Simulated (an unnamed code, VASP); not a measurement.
**LiAg: VASP beside the unnamed code**

Aim: how closely do two programs agree when they are given the same cell, functional and k mesh? The cell comes out of the VASP series on this material, whose earlier steps may have relaxed, scaled or displaced it; both programs get it as it stands.

Calculated with the unnamed code; plane waves, with VASP 6.6.1 beside it; relaxation of cell and atoms at PBEsol with D3(BJ).

### Step 1. The structure

It takes space group Pm-3m (No. 221, cubic). The conventional cell has a = 3.024 Å, b = 3.024 Å, c = 3.024 Å, α = 90.00°, β = 90.00°, γ = 90.00°. Ag has 8 Li at 2.62 Å nearest. Nearest to Li lie 8 Ag at 2.62 Å. Farther neighbours are not listed.

Structure file:

```xyz
2
Lattice="3.0242 0.0000 0.0000 0.0000 3.0242 0.0000 0.0000 0.0000 3.0242" Properties=species:S:1:pos:R:3 pbc="T T T"
Ag    1.5121    1.5121    1.5121
Li    0.0000    0.0000    0.0000
```

### Step 2. VASP: relaxation of cell and atoms, PBEsol with D3(BJ)

The relaxed volume is the usual yardstick between codes: its relative difference is about their pressure difference at one cell divided by the bulk modulus.

Lines of VASP's logs that name or quote its potential files are left out.

Input file INCAR:

```
SYSTEM = LiAg
PREC = Accurate
ENCUT = 650
EDIFF = 1E-06
NELM = 100
ISMEAR = 1
SIGMA = 0.15
LREAL = .FALSE.
ALGO = Normal
GGA = PS
IVDW = 12
NBANDS = 13
LASPH = .TRUE.
LORBIT = 11
LWAVE = .FALSE.
LCHARG = .FALSE.
KPAR = 4
IBRION = 2
NSW = 50
ISIF = 3
EDIFFG = -0.006
```

Input file POSCAR:

```
LiAg
1.0
    3.0242450998      0.0000000000      0.0000000000
    0.0000000000      3.0242450998      0.0000000000
    0.0000000000      0.0000000000      3.0242450998
Ag Li
1 1
Direct
    0.5000000000      0.5000000000      0.5000000000
    0.0000000000      0.0000000000      0.0000000000
```

Input file KPOINTS:

```
Automatic mesh
0
Gamma
14 14 14
0 0 0
```

The projector-augmented-wave data sets are Ag and Li_sv (PBE family, release 64).

Launch:

```sh
$ mpirun -np 4 vasp_std
```

Numbers of over 12 decimals in the logs are rounded to 6 here.

Log:

```text
[banner, memory and clock lines left out]
running    4 mpi-ranks, on    1 nodes
 distrk:  each k-point on    1 cores,    4 groups
 distr:  one band on    1 cores,    1 groups

 POSCAR found type information on POSCAR AgLi
 POSCAR found :  2 types and       2 ions
|                                                                             |
|               ----> ADVICE to this user running VASP <----                  |
|                                                                             |
|     You enforced a specific xc type in the INCAR file but a different       |
|     [... a line on the potential file left out ...]
|     I HOPE YOU KNOW WHAT YOU ARE DOING!                                     |
|                                                                             |

 LDA part: xc-table for (Slater+PW92), standard interpolation
 POSCAR, INCAR and KPOINTS ok, starting setup
 FFT: planning ... GRIDC
 FFT: planning ... GRID_SOFT
 FFT: planning ... GRID
 WAVECAR not read
 entering main loop
       N       E                     dE             d eps       ncg     rms          rms(c)
DAV:   1     0.661306732721E+02    0.66131E+02   -0.74830E+03  3120   0.127E+03
DAV:   2    -0.480658696438E+01   -0.70937E+02   -0.66468E+02  3660   0.233E+02
DAV:   3    -0.644794686339E+01   -0.16414E+01   -0.16331E+01  4088   0.344E+01
DAV:   4    -0.648033311423E+01   -0.32386E-01   -0.32378E-01  3674   0.454E+00
DAV:   5    -0.648096548076E+01   -0.63237E-03   -0.63235E-03  3846   0.566E-01    0.608E+00
DAV:   6    -0.565123159928E+01    0.82973E+00   -0.47626E+00  3360   0.195E+01    0.283E+00
DAV:   7    -0.561872521435E+01    0.32506E-01   -0.10176E-01  3445   0.341E+00    0.115E+00
DAV:   8    -0.560864916415E+01    0.10076E-01   -0.38956E-03  3781   0.618E-01    0.198E-01
DAV:   9    -0.560792654044E+01    0.72262E-03   -0.76416E-04  3842   0.242E-01    0.290E-02
DAV:  10    -0.560792264169E+01    0.38987E-05   -0.22913E-05  3589   0.438E-02    0.653E-03
DAV:  11    -0.560792342334E+01   -0.78164E-06   -0.16340E-06  3553   0.133E-02
   1 F= -.64242759E+01 E0= -.64238914E+01  d E =-.642428E+01
 curvature:   0.00 expect dE= 0.000E+00 dE for cont linesearch  0.000E+00
 trial: gam= 0.00000 g(F)=  0.000E+00 g(S)=  0.467E-05 ort = 0.000E+00 (trialstep = 0.100E+01)
 search vector abs. value=  0.467E-05
 reached required accuracy - stopping structural energy minimisation
```

Hardware: 4 MPI ranks of AMD EPYC 7571, shared host.

Parts of OUTCAR (step 2):

```text
ion  position               nearest neighbor table
   1  0.500  0.500  0.500-   2 2.62   2 2.62   2 2.62   2 2.62   2 2.62   2 2.62   2 2.62   2 2.62

  LATTYP: Found a simple cubic cell.
 ALAT       =     3.0242450998

 Subroutine GETGRP returns: Found 48 space group operations
 (whereof 48 operations were pure point group operations)

The static configuration has the point symmetry O_h .

 Found    120 irreducible k-points:

   k-points           NKPTS =    120   k-points in BZ     NKDIM =    120   number of bands    NBANDS=     13

   dimension x,y,z NGX =    28 NGY =   28 NGZ =   28
   dimension x,y,z NGXF=    56 NGYF=   56 NGZF=   56

   ENCUT  =  650.0 eV  47.77 Ry    6.91 a.u.   6.29  6.29  6.29*2*pi/ulx,y,z

   NELECT =      14.0000    total number of electrons

 k-points in reciprocal lattice and weights: Automatic mesh
   0.00000000  0.00000000  0.00000000       0.000
   0.07142857  0.00000000  0.00000000       0.002
   0.14285714  0.00000000  0.00000000       0.002
   0.21428571  0.00000000  0.00000000       0.002
   0.28571429  0.00000000  0.00000000       0.002
   0.35714286  0.00000000  0.00000000       0.002
   0.42857143  0.00000000  0.00000000       0.002
   0.50000000  0.00000000  0.00000000       0.001
   0.07142857  0.07142857  0.00000000       0.004
[...]
0.50000000  0.50000000  0.42857143       0.002
   0.50000000  0.50000000  0.50000000       0.000

 average (electrostatic) potential at core
       1 -73.0800       2 -57.8578

 E-fermi :   6.3462

 k-point     1 :       0.0000    0.0000    0.0000
  band No.  band energies     occupation
    ...
      3       0.4904      2.00000
      4       0.4904      2.00000
      5       2.2886      2.00000
      6       2.2886      2.00000
      7       2.2886      2.00000
      8      13.6648      0.00000
      9      13.6648      0.00000
     10      13.6648      0.00000
     11      18.9723      0.00000
     12      18.9723      0.00000
    ...

 k-point     2 :       0.0714    0.0000    0.0000
  band No.  band energies     occupation
    ...
      3       0.5012      2.00000
      4       0.5353      2.00000
      5       2.2511      2.00000
      6       2.2511      2.00000
      7       2.2917      2.00000
      8      13.1047      0.00000
      9      13.7978      0.00000
     10      13.7978      0.00000
     11      18.9449      0.00000
     12      19.5336      0.00000
    ...

 k-point     3 :       0.1429    0.0000    0.0000
  band No.  band energies     occupation
    ...
      3       0.5318      2.00000
      4       0.7049      2.00000
      5       2.1486      2.00000
      6       2.1486      2.00000
      7       2.3004      2.00000
      8      11.8649      0.00000
      9      14.1872      0.00000
     10      14.1872      0.00000
     11      18.8652      0.00000
     12      20.6851      0.00000
    ...

 Edisp (eV)   -0.81635

  Total       0.00803     0.00803     0.00803    -0.00000    -0.00000     0.00000
  in kB       0.46533     0.46533     0.46533    -0.00000    -0.00000     0.00000
  external pressure =        0.47 kB  Pullay stress =        0.00 kB

  energy-cutoff  :      650.00
  volume of cell :       27.66
      direct lattice vectors                 reciprocal lattice vectors
     3.024245100  0.000000000  0.000000000     0.330661030  0.000000000  0.000000000
     0.000000000  3.024245100  0.000000000     0.000000000  0.330661030  0.000000000
     0.000000000  0.000000000  3.024245100     0.000000000  0.000000000  0.330661030

 POSITION                                       TOTAL-FORCE (eV/Angst)
 -----------------------------------------------------------------------------------
      1.51212      1.51212      1.51212         0.000000      0.000000      0.000000
      0.00000      0.00000      0.00000         0.000000      0.000000      0.000000
 -----------------------------------------------------------------------------------
    total drift:                                0.000000      0.000000      0.000000

  FREE ENERGIE OF THE ION-ELECTRON SYSTEM (eV)
  ---------------------------------------------------
  free  energy   TOTEN  =        -6.4242758879 eV

  energy  without entropy=       -6.4231223054  energy(sigma->0) =       -6.42389136

 reached required accuracy - stopping structural energy minimisation

 total charge
# of ion       s       p       d       tot
------------------------------------------
    1        0.531   0.285   9.112   9.928
    2        2.042   0.089   0.000   2.131
--------------------------------------------------
tot          2.573   0.374   9.112  12.059

[... 3 further parts left out ...]
```

Dispersion corrections of this kind ignore metallic screening and tend to overbind metals.

### Step 3. The unnamed code: relaxation of cell and atoms, PBEsol with D3(BJ)

The unnamed code runs on its default PAW (the set named soft_2) files.

The same cell, functional, mesh and smearing now go to the unnamed code, which takes its cutoff from its data sets.

Input file input.yaml:

```yaml
crystal:
  lattice:
    - [3.0242450998, 0.0, 0.0]
    - [0.0, 3.0242450998, 0.0]
    - [0.0, 0.0, 3.0242450998]
  atoms:
    - { symbol: Ag, position: [0.5, 0.5, 0.5] }
    - { symbol: Li, position: [0.0, 0.0, 0.0] }
hamiltonian:
  xc: pbesol
  pseudopotentials: { kind: paw }
  dispersion: d3bj
kpoints:
  mp_grid: { grid: [14, 14, 14] }
scf:
  occupations: { method: methfessel_paxton, width: 0.15 }
relax:
  f_tol: 0.01
  max_steps: 60
  cell: { stress_tol: 0.05 }
output:
  forces: true
  stress: true
```

Launch:

```sh
$ dft run input.yaml --threads 4 --pin off --max-ram 9216MiB --backend cpu --events-out ev --progress --plain --runs-dir out
```

Log:

```text
Engine: dft, x86_64-unknown-linux-gnu
Pseudopotentials: kind: paw
Pseudopotential: Ag, paw, valence charge 19, recommended cutoff 420 eV (normal), Ag.paw
Pseudopotential: Li, paw, valence charge 3, recommended cutoff 420 eV (normal), Li.paw
Functional definition: PBEsol
  exchange = pbesol_x
  correlation = pbesol_c
Crystal: 2 atoms, lattice volume = 27.660 Å³
Basis set: ecut = 420 eV, 515 PW (Γ), exchange–correlation on 48×48×48 points (8 copies of the dense FFT grid, shifted against one another)
Bands: 15, of which v1, the nominal top of the filled ones, is band 11 counted from 1 (10 counted from 0)
Symmetry: 48 space group operations
Space group: Pm-3m (ITA 221), of the structure as read, at distance tolerance 3.0e-5 Å
k-points: 120 of 2744
Non-local potential: Ag, projectors of the file, l = 0: 3, l = 1: 2, l = 2: 2, l = 3: 1
Non-local potential: Li, projectors of the file, l = 0: 3, l = 1: 2, l = 2: 1
PAW form: soft (Blöchl's): semilocal exchange-correlation on the pseudo side does not see the compensation charge
PAW frozen core: Ag, regenerated for the run's functional, and the local potential with it (the file was generated under x = pbe(κ = 0.804, μ = 0.219515), c = pbe(β = 0.066725))
PAW one-centre angular grid: Ag, 590 points (default); XC on 64 Gauss nodes
PAW one-centre angular grid: Li, 110 points (default); XC on 64 Gauss nodes
Initial density: superposition of atomic densities (neutral atoms: chi_scale 0, normalization atom), corrected by the library's trained network
Initial wavefunctions: pseudopotential atomic-orbital guess
Functional: x = pbesol(κ = 0.804, μ = 0.123457), c = pbesol(β = 0.046)
SCF iter   1: F=—  HF=-7726.400692 eV  |F-HF|=—  |Δ(HF+E_count)|=         —  Δρ=6.66e-3  dr2=1.17e-2  ethr=1.77e-3  ⟨swp⟩=4.3  Hψ=7919  notcnv=0
preconditioner: auto → none  [metal: Δε(μ)=0.039 eV  Ē_g=11.665 eV  σ=0.150 eV  W_gap=0.21  n_scr=6 (ndim 8)  ℏωp=24.5 eV  f_vac=0.000  D(μ)=0.83/eV (n_scr^D=6)  sad-step TF]
SCF iter   2: F=—  HF=-7726.397304 eV  |F-HF|=—  |Δ(HF+E_count)|=   3.39e-3  S|Δr|=    0.00e0  Δρ=1.47e-3  dr2=4.12e-4  ethr=5.31e-5  ⟨swp⟩=2.5  Hψ=3851  notcnv=0
SCF iter   3: F=—  HF=-7726.397074 eV  |F-HF|=—  |Δ(HF+E_count)|=   2.30e-4  S|Δr|=    0.00e0  Δρ=4.93e-4  dr2=2.37e-5  ethr=1.87e-6  ⟨swp⟩=2.6  Hψ=2463  notcnv=0
SCF iter   4: F=—  HF=-7726.397061 eV  |F-HF|=—  |Δ(HF+E_count)|=   1.26e-5  S|Δr|=    0.00e0  Δρ=9.66e-5  dr2=2.50e-6  ethr=1.08e-7  ⟨swp⟩=2.0  Hψ=2997  notcnv=0
SCF iter   5: F=-7726.397061 eV  HF=-7726.397061 eV  |F-HF|=2.97e-8  |Δ(HF+E_count)|=   1.22e-7  S|Δr|=    0.00e0  Δρ=1.19e-5  dr2=3.00e-8  ethr=4.55e-10  ⟨swp⟩=3.0  Hψ=7250  notcnv=0
SCF 1 converged in 5 iterations: F = -7726.397061 eV  dr2 = 3.00e-8
  greatest PAW one-centre occupation: 1.001 electrons in one spin orbital (limit 2), on the Ag atom at site 0 (counted from 0), in its partial waves of l = 0
relax step   1: F+E_penalty+E_count = -7726.39706130 eV  Δ(F+E_penalty+E_count) = +0.000e0 eV  max|allowed force component| = 2.021e-28 eV/Å  Δτ_max = 0.0000 Å  P = +0.138 GPa  Ω = 27.660 Å³  (5 SCF iters, dr2 threshold 1.00e-7 eV, accepted)
[...]
relax step   2: F+E_penalty+E_count = -7726.39707754 eV  Δ(F+E_penalty+E_count) = -1.624e-5 eV  max|allowed force component| = 4.227e-29 eV/Å  Δτ_max = 0.0000 Å  P = +0.008 GPa  Ω = 27.718 Å³  energy of the carried Pulay correction = -1.029e-5 eV  (4 SCF iters, dr2 threshold 4.74e-8 eV, accepted)
[...]
relax step   3: F+E_penalty+E_count = -7726.39708836 eV  Δ(F+E_penalty+E_count) = -1.083e-5 eV  max|allowed force component| = 4.174e-29 eV/Å  Δτ_max = 0.0000 Å  P = +0.007 GPa  Ω = 27.718 Å³  stress off target by 7.31e-3 GPa  SCF on the basis re-selected at this cell (its energy is not comparable with the rows above)  (4 SCF iters)
basis re-selected at this cell: Δ(F+E_penalty+E_count) = -1.083e-5 eV, ΔP = -0.001 GPa vs the last step (what re-selecting the basis moved, of the pressure what is left beyond the Pulay correction that the steps carried, after the strain that the cell walked since its last selection, with what the two solves' SCF thresholds leave and, on support functions, any second-order correction that the steps lacked; it is no m [...]
SCF converged after 4 iterations
Stability not checked: this state was not tested for a lower state beside it, because cold or Methfessel-Paxton smearing, or corrected tetrahedra, fill the levels in a way that the test cannot read (fill_not_monotonic; see scf.lower_state_search)
Free energy (F): -7726.397088 eV
Harris-Foulkes:  -7726.397088 eV  (|F-HF|=3.64e-12)
Internal energy: -7726.395946 eV  (E = F + TS)
E sigma→0 (E₀):  -7726.396803 eV
Entropy (-TS):   -0.001142 eV (-0.571 meV/atom)
Fermi energy:    12.101003 eV
--- Per-component energies (eV) ---
  E_band       = -396.688688
  E_kinetic    = 551.570139
  E_local      = -2798.969791  (includes V_loc(G=0)·N_el)
  E_nonlocal   = 48.374930
  E_hartree    = 1237.130402
  E_xc         = -195.344817
  E_vxc        = -249.527166  (∫ρ·V_xc dr)
  E_paw        = -3853.673401  (= ΣΔE_a)
  E_vpaw       = -422.398061  (= ΣTr[D̂ρ^β])
  E_aug_tail   = 0.000328  (compensation charges beyond the density's cutoff)
  E_ewald      = -2714.991644
  E_disp       = -0.814831  (pairwise vdW)
  E_core_change = 0.322739  (= ΣΔE_core)
  E_smearing   = -0.001142  (= −TS)
  E_closure    = 0.000000  (closes the sum)
  Σ components = -7726.397088   (vs F -7726.397088, Δ=0.00e0)
--- Forces (eV/Å), atoms counted from 1 ---
  atom   1  Ag     0.00000000    -0.00000000    -0.00000000
  atom   2  Li    -0.00000000    -0.00000000    -0.00000000
  max |Σ_I F_I| component: 8.48e-29 eV/Å
--- Stress (GPa, compression-positive) ---
        0.007312      -0.000000      -0.000000
       -0.000000       0.007312      -0.000000
       -0.000000      -0.000000       0.007312
  P = ⅓ Tr σ = 0.0073 GPa (0.073 kbar)
--- Relaxed structure (2 steps of the walk, 2 accepted, 1 SCFs on fresh bases) ---
  F+E_penalty+E_count = -7726.39708836 eV   max|allowed force component| = 4.174e-29 eV/Å   (the final SCF, on the basis selected at the relaxed cell)
  cell:  # Å, volume = 27.7184 Å³
    - [3.026377, 0, 0]
    - [0, 3.026377, 0.0]
    - [0.0, 0.0, 3.026377]
  atoms:
    - { symbol: Ag, position: [0.500000, 0.500000, 0.500000] }
    - { symbol: Li, position: [0, 0, 0] }
```

The job ended after 1.4 s (4 threads of Intel Xeon Platinum 8488C (Sapphire Rapids), shared host; peak memory 0.42 GiB).

### Step 4. Differences

Known differences besides the PAW data sets themselves: both relaxations stop at a tolerance, which leaves soft axes loose, and VASP keeps its plane-wave basis; the data sets hold 22 valence electrons in the unnamed code (default PAW (the set named soft_2) files) and 14 in VASP; the cutoff is 420 eV in the unnamed code and 650 eV in VASP; the unnamed code makes its cores anew for this functional, VASP keeps those of its PBE data sets; the unnamed code adds a Pulay correction to the stress that steers its cell, VASP none. Total energies have different zeros and are not compared.

Both answers:

```
                                         quantity  unnamed  VASP  difference
                                      volume (Å³)   27.72  27.66     +0.21 %
edge a after relaxation, in the typed setting (Å)   3.026  3.024     +0.07 %
```

The walks stopped with 0.01 GPa left in the unnamed code and 0.05 GPa in VASP; each walk ends within a tolerance, so the volume difference is uncertain by about these residues over the bulk modulus, most in soft cells.

### Step 5. Outcome

- difference in volume (relaxation of cell and atoms, PBEsol with D3(BJ)): 0.21 %

**Reading.** The difference in volume is 0.21 % (relaxation of cell and atoms, PBEsol with D3(BJ)), within the 1.2 % picked in this series as the mark of a large difference, as far as the stopping tolerances let one tell. How closely two codes agree says nothing of how well the functional describes the real material.

[Lines on the potential files, build, host, timing and source positions are cut from VASP's logs without a mark.]

[Logs are printed without paths, hosts, clocks, repeated set-up lines and the standing remarks that a program may print on its own settings, such as how far it seeks lower states.]

[Hosts, paths, dates, database ids (printed as entryN), source tags and the programs' standing remarks are cut or masked in the printed files.]
